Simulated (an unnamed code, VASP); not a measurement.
## AlGaN2 (P3m1) in two plane-wave programs

One calculation is typed for both programs; each brings its own data sets. How far apart do they land? The structure shown is the start of the unnamed-code relaxation below; VASP solves that cell, so the two are compared at the walk's first step.

Calculated with the unnamed code; plane waves, with VASP 6.6.1 beside it; HSE06.

## 1. Starting point

Symmetry: P3m1, No. 156, trigonal system. The conventional cell has a = 3.147 Å, b = 3.147 Å, c = 5.096 Å, α = 90.00°, β = 90.00°, γ = 120.00°. Al has 4 N at 1.90 to 1.91 Å nearest. Nearest to Ga lie 4 N at 1.93 to 1.96 Å. Nearest to N lie 3 Al at 1.91 Å and 1 Ga at 1.96 Å. N has 1 Al at 1.90 Å and 3 Ga at 1.93 Å nearest. Farther neighbours and most contacts between anions are not listed.

Coordinates:

```xyz
36
Lattice="9.4401 0.0000 0.0000 -4.7200 8.1753 0.0000 0.0000 0.0000 5.0963" Properties=species:S:1:pos:R:3 pbc="T T T"
Al    0.0000    0.0000    5.0939
Al    7.8667    2.7251    5.0939
Al   -3.1467    5.4502    5.0939
Al   -1.5733    8.1753    5.0939
Al    1.5733    2.7251    5.0939
Al    0.0000    5.4502    5.0939
Al    1.5733    8.1753    5.0939
Al    4.7200    2.7251    5.0939
Al    3.1467    5.4502    5.0939
Ga    1.5733    0.9084    2.5339
Ga    0.0000    3.6335    2.5339
Ga   -1.5733    6.3586    2.5339
Ga    4.7200    0.9084    2.5339
Ga    3.1467    3.6335    2.5339
Ga    1.5733    6.3586    2.5339
Ga    7.8667    0.9084    2.5339
Ga    6.2934    3.6335    2.5339
Ga    4.7200    6.3586    2.5339
N     1.5733    0.9084    0.5736
N     0.0000    0.0000    3.1959
N     0.0000    3.6335    0.5736
N     7.8667    2.7251    3.1959
N    -1.5733    6.3586    0.5736
N    -3.1467    5.4502    3.1959
N     4.7200    0.9084    0.5736
N    -1.5733    8.1753    3.1959
N     3.1467    3.6335    0.5736
N     1.5733    2.7251    3.1959
N     1.5733    6.3586    0.5736
N     0.0000    5.4502    3.1959
N     7.8667    0.9084    0.5736
N     1.5733    8.1753    3.1959
N     6.2934    3.6335    0.5736
N     4.7200    2.7251    3.1959
N     4.7200    6.3586    0.5736
N     3.1467    5.4502    3.1959
```

## 2. The unnamed code: relaxation, HSE06

The unnamed code runs on its default PAW (the set named soft_2) files.

The two programs are compared at the cell with which this relaxation starts, whose forces are those of its first step.

Input file input.yaml:

```yaml
crystal:
  lattice:
    - [9.440056466432, 8.660253793269e-09, 0.0]
    - [-4.720028240716, 8.17532870876, 0.0]
    - [0.0, 0.0, 5.09631801]
  atoms:
    - { symbol: Al, position: [0.0, 0.0, 0.999529] }
    - { symbol: Ga, position: [0.2222223333333, 0.111111, 0.497204] }
    - { symbol: "N", position: [0.2222223333333, 0.111111, 0.112559] }
    - { symbol: "N", position: [0.0, 0.0, 0.627108] }
    - { symbol: Al, position: [0.0, 0.3333333333333, 0.999529] }
    - { symbol: Ga, position: [0.2222223333333, 0.4444443333333, 0.497204] }
    - { symbol: "N", position: [0.2222223333333, 0.4444443333333, 0.112559] }
    - { symbol: "N", position: [0.0, 0.3333333333333, 0.627108] }
    - { symbol: Al, position: [0.0, 0.6666666666667, 0.999529] }
    - { symbol: Ga, position: [0.2222223333333, 0.7777776666667, 0.497204] }
    - { symbol: "N", position: [0.2222223333333, 0.7777776666667, 0.112559] }
    - { symbol: "N", position: [0.0, 0.6666666666667, 0.627108] }
    - { symbol: Al, position: [0.3333333333333, 0.0, 0.999529] }
    - { symbol: Ga, position: [0.5555556666667, 0.111111, 0.497204] }
    - { symbol: "N", position: [0.5555556666667, 0.111111, 0.112559] }
    - { symbol: "N", position: [0.3333333333333, 0.0, 0.627108] }
    - { symbol: Al, position: [0.3333333333333, 0.3333333333333, 0.999529] }
    - { symbol: Ga, position: [0.5555556666667, 0.4444443333333, 0.497204] }
    - { symbol: "N", position: [0.5555556666667, 0.4444443333333, 0.112559] }
    - { symbol: "N", position: [0.3333333333333, 0.3333333333333, 0.627108] }
    - { symbol: Al, position: [0.3333333333333, 0.6666666666667, 0.999529] }
    - { symbol: Ga, position: [0.5555556666667, 0.7777776666667, 0.497204] }
    - { symbol: "N", position: [0.5555556666667, 0.7777776666667, 0.112559] }
    - { symbol: "N", position: [0.3333333333333, 0.6666666666667, 0.627108] }
    - { symbol: Al, position: [0.6666666666667, 0.0, 0.999529] }
    - { symbol: Ga, position: [0.888889, 0.111111, 0.497204] }
    - { symbol: "N", position: [0.888889, 0.111111, 0.112559] }
    - { symbol: "N", position: [0.6666666666667, 0.0, 0.627108] }
    - { symbol: Al, position: [0.6666666666667, 0.3333333333333, 0.999529] }
    - { symbol: Ga, position: [0.888889, 0.4444443333333, 0.497204] }
    - { symbol: "N", position: [0.888889, 0.4444443333333, 0.112559] }
    - { symbol: "N", position: [0.6666666666667, 0.3333333333333, 0.627108] }
    - { symbol: Al, position: [0.6666666666667, 0.6666666666667, 0.999529] }
    - { symbol: Ga, position: [0.888889, 0.7777776666667, 0.497204] }
    - { symbol: "N", position: [0.888889, 0.7777776666667, 0.112559] }
    - { symbol: "N", position: [0.6666666666667, 0.6666666666667, 0.627108] }
basis:
  ecutwfc: 420.0
  ecutrho_ratio: 4
  xc_grid: 2
  fft_grid_basis: typed
  precision: f64
kpoints:
  mp_grid: { grid: [1, 1, 2], shift: [0.25, 0.25, 0.25] }
hamiltonian:
  xc: hse06
  pseudopotentials: { kind: paw }
scf:
  max_iter: 60
  occupations: { method: fixed }
relax:
  f_tol: 0.03
  max_steps: 40
  escape_saddle: false
output:
  forces: true
checkpoint:
  write: "../host.hrelax.run"
  compress: false
  write_wavefunctions: true
  write_every: 100000
```

Command:

```
dft run input.yaml --threads 6 --pin off --max-ram 56524MiB --backend cuda --events-out ev --progress --plain --runs-dir out
```

Numbers of over 12 decimals in the logs are rounded to 6 here.

What it wrote:

```text
Warning: kpoints.mp_grid.shift: disabling space-group detection — at a shift other than 0 and half a step a hybrid functional's run that is held to the crystal's symmetry can end above its lowest state, and by default nothing tells of it, so the full k-mesh is solved, and no spatial operation symmetrises the density, except that the density of a phonon batch's undisplaced supercell is averaged over the supercell's ow [...]
exact exchange: scf.exx.singularity resolves to wigner_seitz, which cuts the screened interaction at the faces of the exchange supercell's Wigner-Seitz cell, so that each pair interacts once, at the shortest of its separations (the periodic images that this leaves out come, for a point-like exchange hole, to about 0.015 eV on a filled level). The cut falls within the interaction's reach, and what an exchange supercel [...]
Engine: dft, x86_64-unknown-linux-gnu
Pseudopotentials: kind: paw
Pseudopotential: Al, paw, valence charge 3, recommended cutoff 420 eV (normal), Al.paw
Pseudopotential: Ga, paw, valence charge 13, recommended cutoff 420 eV (normal), Ga.paw
Pseudopotential: N, paw, valence charge 5, recommended cutoff 420 eV (normal), N.paw
Functional definition: HSE06
  parameter a = 0.25
  parameter omega = 0.11/bohr
  exchange = pbe_x - a*pbe_x_sr(omega) + a*exact_x_sr(omega)
  correlation = pbe_c
davidson cushion auto → on  (no smearing: the cushion is to keep the highest requested band from converging to the state above it; pin scf.eigensolver.cushion to override)
device memory: the entry about to start is reckoned to put 4.2 GiB on a device that reports 25.4 GiB free
GPU FFT provider: cuFFT
GPU libraries: cuBLAS 13.8.2, cuFFT 12.4.0, cuSOLVER 12.3.4
Crystal: 36 atoms, lattice volume = 393.311 Å³
Basis set: ecut = 420 eV, 7709 PW (Γ), exchange–correlation on 128×128×72 points (8 copies of the dense FFT grid, shifted against one another)
Bands: 153, of which v1, the nominal top of the filled ones, is band 117 counted from 1 (116 counted from 0)
Symmetry: 1 space group operations
k-points: 2
Non-local potential: Al, projectors of the file, l = 0: 2, l = 1: 2, l = 2: 1
Non-local potential: Ga, projectors of the file, l = 0: 2, l = 1: 2, l = 2: 3, l = 3: 1
Non-local potential: N, projectors of the file, l = 0: 2, l = 1: 2, l = 2: 1
PAW form: soft (Blöchl's): semilocal exchange-correlation on the pseudo side does not see the compensation charge
PAW frozen core: Al, regenerated for the run's functional, and the local potential with it (the file was generated under x = pbe(κ = 0.804, μ = 0.219515), c = pbe(β = 0.066725))
PAW frozen core: Ga, regenerated for the run's functional, and the local potential with it (the file was generated under x = pbe(κ = 0.804, μ = 0.219515), c = pbe(β = 0.066725))
PAW frozen core: N, regenerated for the run's functional, and the local potential with it (the file was generated under x = pbe(κ = 0.804, μ = 0.219515), c = pbe(β = 0.066725))
PAW one-centre angular grid: Al, 110 points (default); XC on 64 Gauss nodes
PAW one-centre angular grid: Ga, 590 points (default); XC on 64 Gauss nodes
PAW one-centre angular grid: N, 110 points (default); XC on 64 Gauss nodes
Initial density: superposition of atomic densities (neutral atoms: chi_scale 0, normalization atom), corrected by the library's trained network
Initial wavefunctions: pseudopotential atomic-orbital guess
GPU buffer pool allocated for 147456 grid points (all kernels)
GPU transforms: local potential and band sums: pruned to the plane-wave sphere, on 64×64×36
[...]
Free energy (F): -45838.510318 eV
Frozen-core exchange: fock
Harris-Foulkes:  -45838.510318 eV  (|F-HF|=2.34e-9)
Internal energy: -45838.510318 eV  (E = F + TS)
E sigma→0 (E₀):  -45838.510318 eV
Fermi energy:    7.364949 eV
--- Per-component energies (eV) ---
  E_band       = -454.387204
  E_kinetic    = 3657.645248
  E_local      = -23077.145838  (includes V_loc(G=0)·N_el)
  E_nonlocal   = 4761.093948
  E_hartree    = 10530.751349
  E_xc         = -1676.072244
  E_vxc        = -1747.577335  (∫ρ·V_xc dr)
  E_exx        = -719.352448  (= α·E_x^exact, valence–valence)
  E_paw        = -24142.079140  (= ΣΔE_a)
  E_vpaw       = -3671.202302  (= ΣTr[D̂ρ^β])
  E_aug_tail   = 0.001290  (compensation charges beyond the density's cutoff)
  E_ewald      = -15173.560423
  E_core_change = 0.207942  (= ΣΔE_core)
  E_smearing   = -0.000000  (= −TS)
  E_closure    = -0.000001  (closes the sum)
  Σ components = -45838.510318   (vs F -45838.510318, Δ=0.00e0)
--- Forces (eV/Å), atoms counted from 1 ---
  atom   1  Al    -0.02139486     0.01174587    -0.02736376
  atom   2  Ga     0.00034497    -0.00052075     0.01719655
  atom   3  N      0.02504885    -0.01368071    -0.00856995
  atom   4  N     -0.00291584     0.00189287     0.01759295
  atom   5  Al    -0.02139594     0.01174954    -0.02737611
  atom   6  Ga     0.00035113    -0.00053238     0.01719974
  atom   7  N      0.02505268    -0.01368627    -0.00857272
  atom   8  N     -0.00291861     0.00191791     0.01758655
  atom   9  Al    -0.02140093     0.01174520    -0.02738957
  atom  10  Ga     0.00034286    -0.00052988     0.01720102
  atom  11  N      0.02503884    -0.01368731    -0.00857594
  atom  12  N     -0.00292042     0.00189218     0.01758527
  atom  13  Al    -0.02139117     0.01175635    -0.02738563
  atom  14  Ga     0.00034157    -0.00052636     0.01719966
  atom  15  N      0.02503158    -0.01368116    -0.00856068
  atom  16  N     -0.00291631     0.00191224     0.01758203
  atom  17  Al    -0.02138563     0.01175077    -0.02738303
  atom  18  Ga     0.00034113    -0.00052990     0.01720046
  atom  19  N      0.02503864    -0.01368491    -0.00856858
  atom  20  N     -0.00289778     0.00192086     0.01758420
  atom  21  Al    -0.02139143     0.01174244    -0.02738439
  atom  22  Ga     0.00034638    -0.00053483     0.01719881
  atom  23  N      0.02504282    -0.01370243    -0.00857784
  atom  24  N     -0.00290351     0.00190249     0.01757928
[...]
atom  29  Al    -0.02140101     0.01174950    -0.02738421
  atom  30  Ga     0.00033644    -0.00052914     0.01720227
  atom  31  N      0.02502187    -0.01367969    -0.00856749
  atom  32  N     -0.00293305     0.00190745     0.01758356
  atom  33  Al    -0.02139293     0.01173640    -0.02738806
  atom  34  Ga     0.00033834    -0.00053810     0.01719850
  atom  35  N      0.02502504    -0.01370887    -0.00856553
  atom  36  N     -0.00292459     0.00188557     0.01757822
  max |Σ_I F_I| component: 1.05e-2 eV/Å
--- Band table (eV) ---
  k-point 0: bands = [... 113 lower, 7.1221, 7.1383, 7.2545, 7.3649, 13.2536, 14.0283, 14.0495, 14.1766, ... 18 higher]
  k-point 1: bands = [... 113 lower, 6.6763, 6.7224, 6.7373, 7.0822, 13.6340, 13.7602, 14.2826, 14.3586, ... 18 higher]
  guard bands above this table: 14 of the run's 153 bands. The solve was not asked for them (output.publish_guard_bands: true or output.eigenvalues: true publishes all)
--- Relaxed structure (2 steps of the walk, 2 accepted, 0 SCFs on fresh bases) ---
  F+E_penalty+E_count = -45838.51031760 eV   max|allowed force component| = 2.710e-2 eV/Å
  atoms:
    - { symbol: Al, position: [8.414027122782738e-5, -7.436718601615891e-5, 0.999199] }
    - { symbol: Ga, position: [0.222114, 0.111206, 0.497527] }
    - { symbol: N, position: [0.222360, 0.110987, 0.112604] }
    - { symbol: N, position: [-0.000113677, 0.000103001, 0.627069] }
    - { symbol: Al, position: [8.407540118016144e-5, 0.333259, 0.999200] }
    - { symbol: Ga, position: [0.222114, 0.444540, 0.497527] }
    - { symbol: N, position: [0.222360, 0.444321, 0.112604] }
    - { symbol: N, position: [-0.000113831, 0.333436, 0.627069] }
    - { symbol: Al, position: [8.418239210827849e-5, 0.666592, 0.999200] }
    - { symbol: Ga, position: [0.222115, 0.777873, 0.497527] }
    - { symbol: N, position: [0.222360, 0.777654, 0.112604] }
    - { symbol: N, position: [-0.000113654, 0.666770, 0.627069] }
    - { symbol: Al, position: [0.333417, -7.450974857681761e-5, 0.999200] }
    - { symbol: Ga, position: [0.555448, 0.111206, 0.497527] }
    - { symbol: N, position: [0.555693, 0.110987, 0.112604] }
    - { symbol: N, position: [0.333220, 0.000102826, 0.627069] }
    - { symbol: Al, position: [0.333417, 0.333259, 0.999200] }
    - { symbol: Ga, position: [0.555448, 0.444540, 0.497527] }
    - { symbol: N, position: [0.555693, 0.444321, 0.112604] }
    - { symbol: N, position: [0.333219, 0.333436, 0.627069] }
    - { symbol: Al, position: [0.333417, 0.666592, 0.999200] }
    - { symbol: Ga, position: [0.555448, 0.777873, 0.497527] }
    - { symbol: N, position: [0.555693, 0.777654, 0.112604] }
    - { symbol: N, position: [0.333220, 0.666770, 0.627069] }
    - { symbol: Al, position: [0.666751, -7.444156048693874e-5, 0.999199] }
    - { symbol: Ga, position: [0.888781, 0.111206, 0.497526] }
    - { symbol: N, position: [0.889026, 0.110987, 0.112604] }
    - { symbol: N, position: [0.666553, 0.000102953, 0.627069] }
    - { symbol: Al, position: [0.666751, 0.333259, 0.999200] }
    - { symbol: Ga, position: [0.888781, 0.444540, 0.497527] }
    - { symbol: N, position: [0.889027, 0.444320, 0.112604] }
    - { symbol: N, position: [0.666553, 0.333436, 0.627069] }
    - { symbol: Al, position: [0.666751, 0.666592, 0.999200] }
    - { symbol: Ga, position: [0.888781, 0.777873, 0.497527] }
    - { symbol: N, position: [0.889027, 0.777654, 0.112604] }
    - { symbol: N, position: [0.666553, 0.666770, 0.627069] }
```

It took 15 s on 1 × NVIDIA H100 80GB HBM3 with 6 threads of AMD EPYC 7R13 (Zen 3), shared host; peak memory 1.5 GiB.

[end of part 1 of 2]

[Lines on the potential files, build, host, timing and source positions are cut from VASP's logs without a mark.]

[Logs are printed without paths, hosts, clocks, repeated set-up lines and the standing remarks that a program may print on its own settings, such as how far it seeks lower states.]

[Hosts, paths, dates, database ids (printed as entryN), source tags and the programs' standing remarks are cut or masked in the printed files.]

[VASP runs that did not converge can be left out without a line of their own.]
